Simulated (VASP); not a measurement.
EuZn2P2, 5 atoms in the cell. The structure is trigonal, space group P-3m1 (No. 164). Conventional cell: a = 4.064 Å, b = 4.064 Å, c = 6.911 Å, α = 90.00°, β = 90.00°, γ = 120.00°. Eu (site symmetry -3m) is surrounded by 6 P at 3.00 Å. Zn (site symmetry 3m) is surrounded by 4 P at 2.44 to 2.51 Å. P (site symmetry 3m) is surrounded by 4 Zn at 2.44 to 2.51 Å. The cell is a database's computed one.

* Program: VASP 6.6.1
* Task: single point
* Functional: PBE
* Potentials or basis: VASP PAW PBE potentials, release 64 (Eu, Zn, P)
* Cutoff: 520 eV
* k mesh: 8 × 8 × 4
* Occupations: gaussian, width 0.012 eV
* Spin: collinear spin, ferromagnetic start
* Starting moments: [7.0, 0.0, 0.0, 0.0, 0.0] μB
* Further INCAR settings: ALGO = Normal; EDIFF = 1e-07; NBANDS = 38

Potentials or basis: VASP PAW PBE potentials, release 64 (Eu, Zn, P).

Command:

```console
$ cat potpaw_PBE.64/Eu/POTCAR potpaw_PBE.64/Zn/POTCAR potpaw_PBE.64/P/POTCAR > POTCAR
$ mpirun -np 1 vasp_std > vasp.out
```

Hardware: 1 thread of Intel(R) Xeon(R) Platinum 8488C (Sapphire Rapids), on a shared host.

Question: Estimate the wall time of this run.

Answer: Run time: 8.1 min on 1 thread of Intel(R) Xeon(R) Platinum 8488C (Sapphire Rapids), with other jobs on the host, peak memory 0.4 GiB. Counts: scf iterations 19, k points 35.
